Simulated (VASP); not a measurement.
Here is the system:

```
CELL_PARAMETERS angstrom
      2.84232     0.00000     0.00000
      0.00000     2.84232     0.00000
      0.00000     0.00000     2.84232
ATOMIC_POSITIONS crystal
  Al 0.50000 0.50000 0.50000
  Fe 0.00000 0.00000 0.00000
```

Level of theory: r2SCAN meta-GGA, VASP's PBE PAW potentials (set 64) (plane waves; VASP). Numerical set-up: 520 eV cut-off, 13×13×13 Γ-centred mesh, first-order Methfessel-Paxton smearing of 0.10 eV, potentials Al Fe.

Problem. Give the energy at these volumes per atom, relative to the lowest: 10.77, 11.11, 11.45, 11.80, 12.14 Å³.

Solution. 30.7, 7.8, 0.0, 5.1, 21.2 meV/atom. A third-order Birch-Murnaghan fit gives B0 = 198 GPa and B0′ = 4.1.

Measured: bulk modulus 152 GPa (computed value off by +30.4 %), as given by Yamada et al., (2019), arXiv:1910.09660; a 2.910 Å (computed value off by -2.3 %), as given by Yibo Liu et al., IUCrData (2023), doi:10.1107/s2414314623010659. The calculation is for a static lattice, while the measured bulk modulus, a hold thermal and zero-point effects, which are part of the difference.

The compound is FeAl in the CsCl type structure. It was relaxed first, which changed the volume by -7 %. The run is not spin-polarised, so no magnetic state was tried.
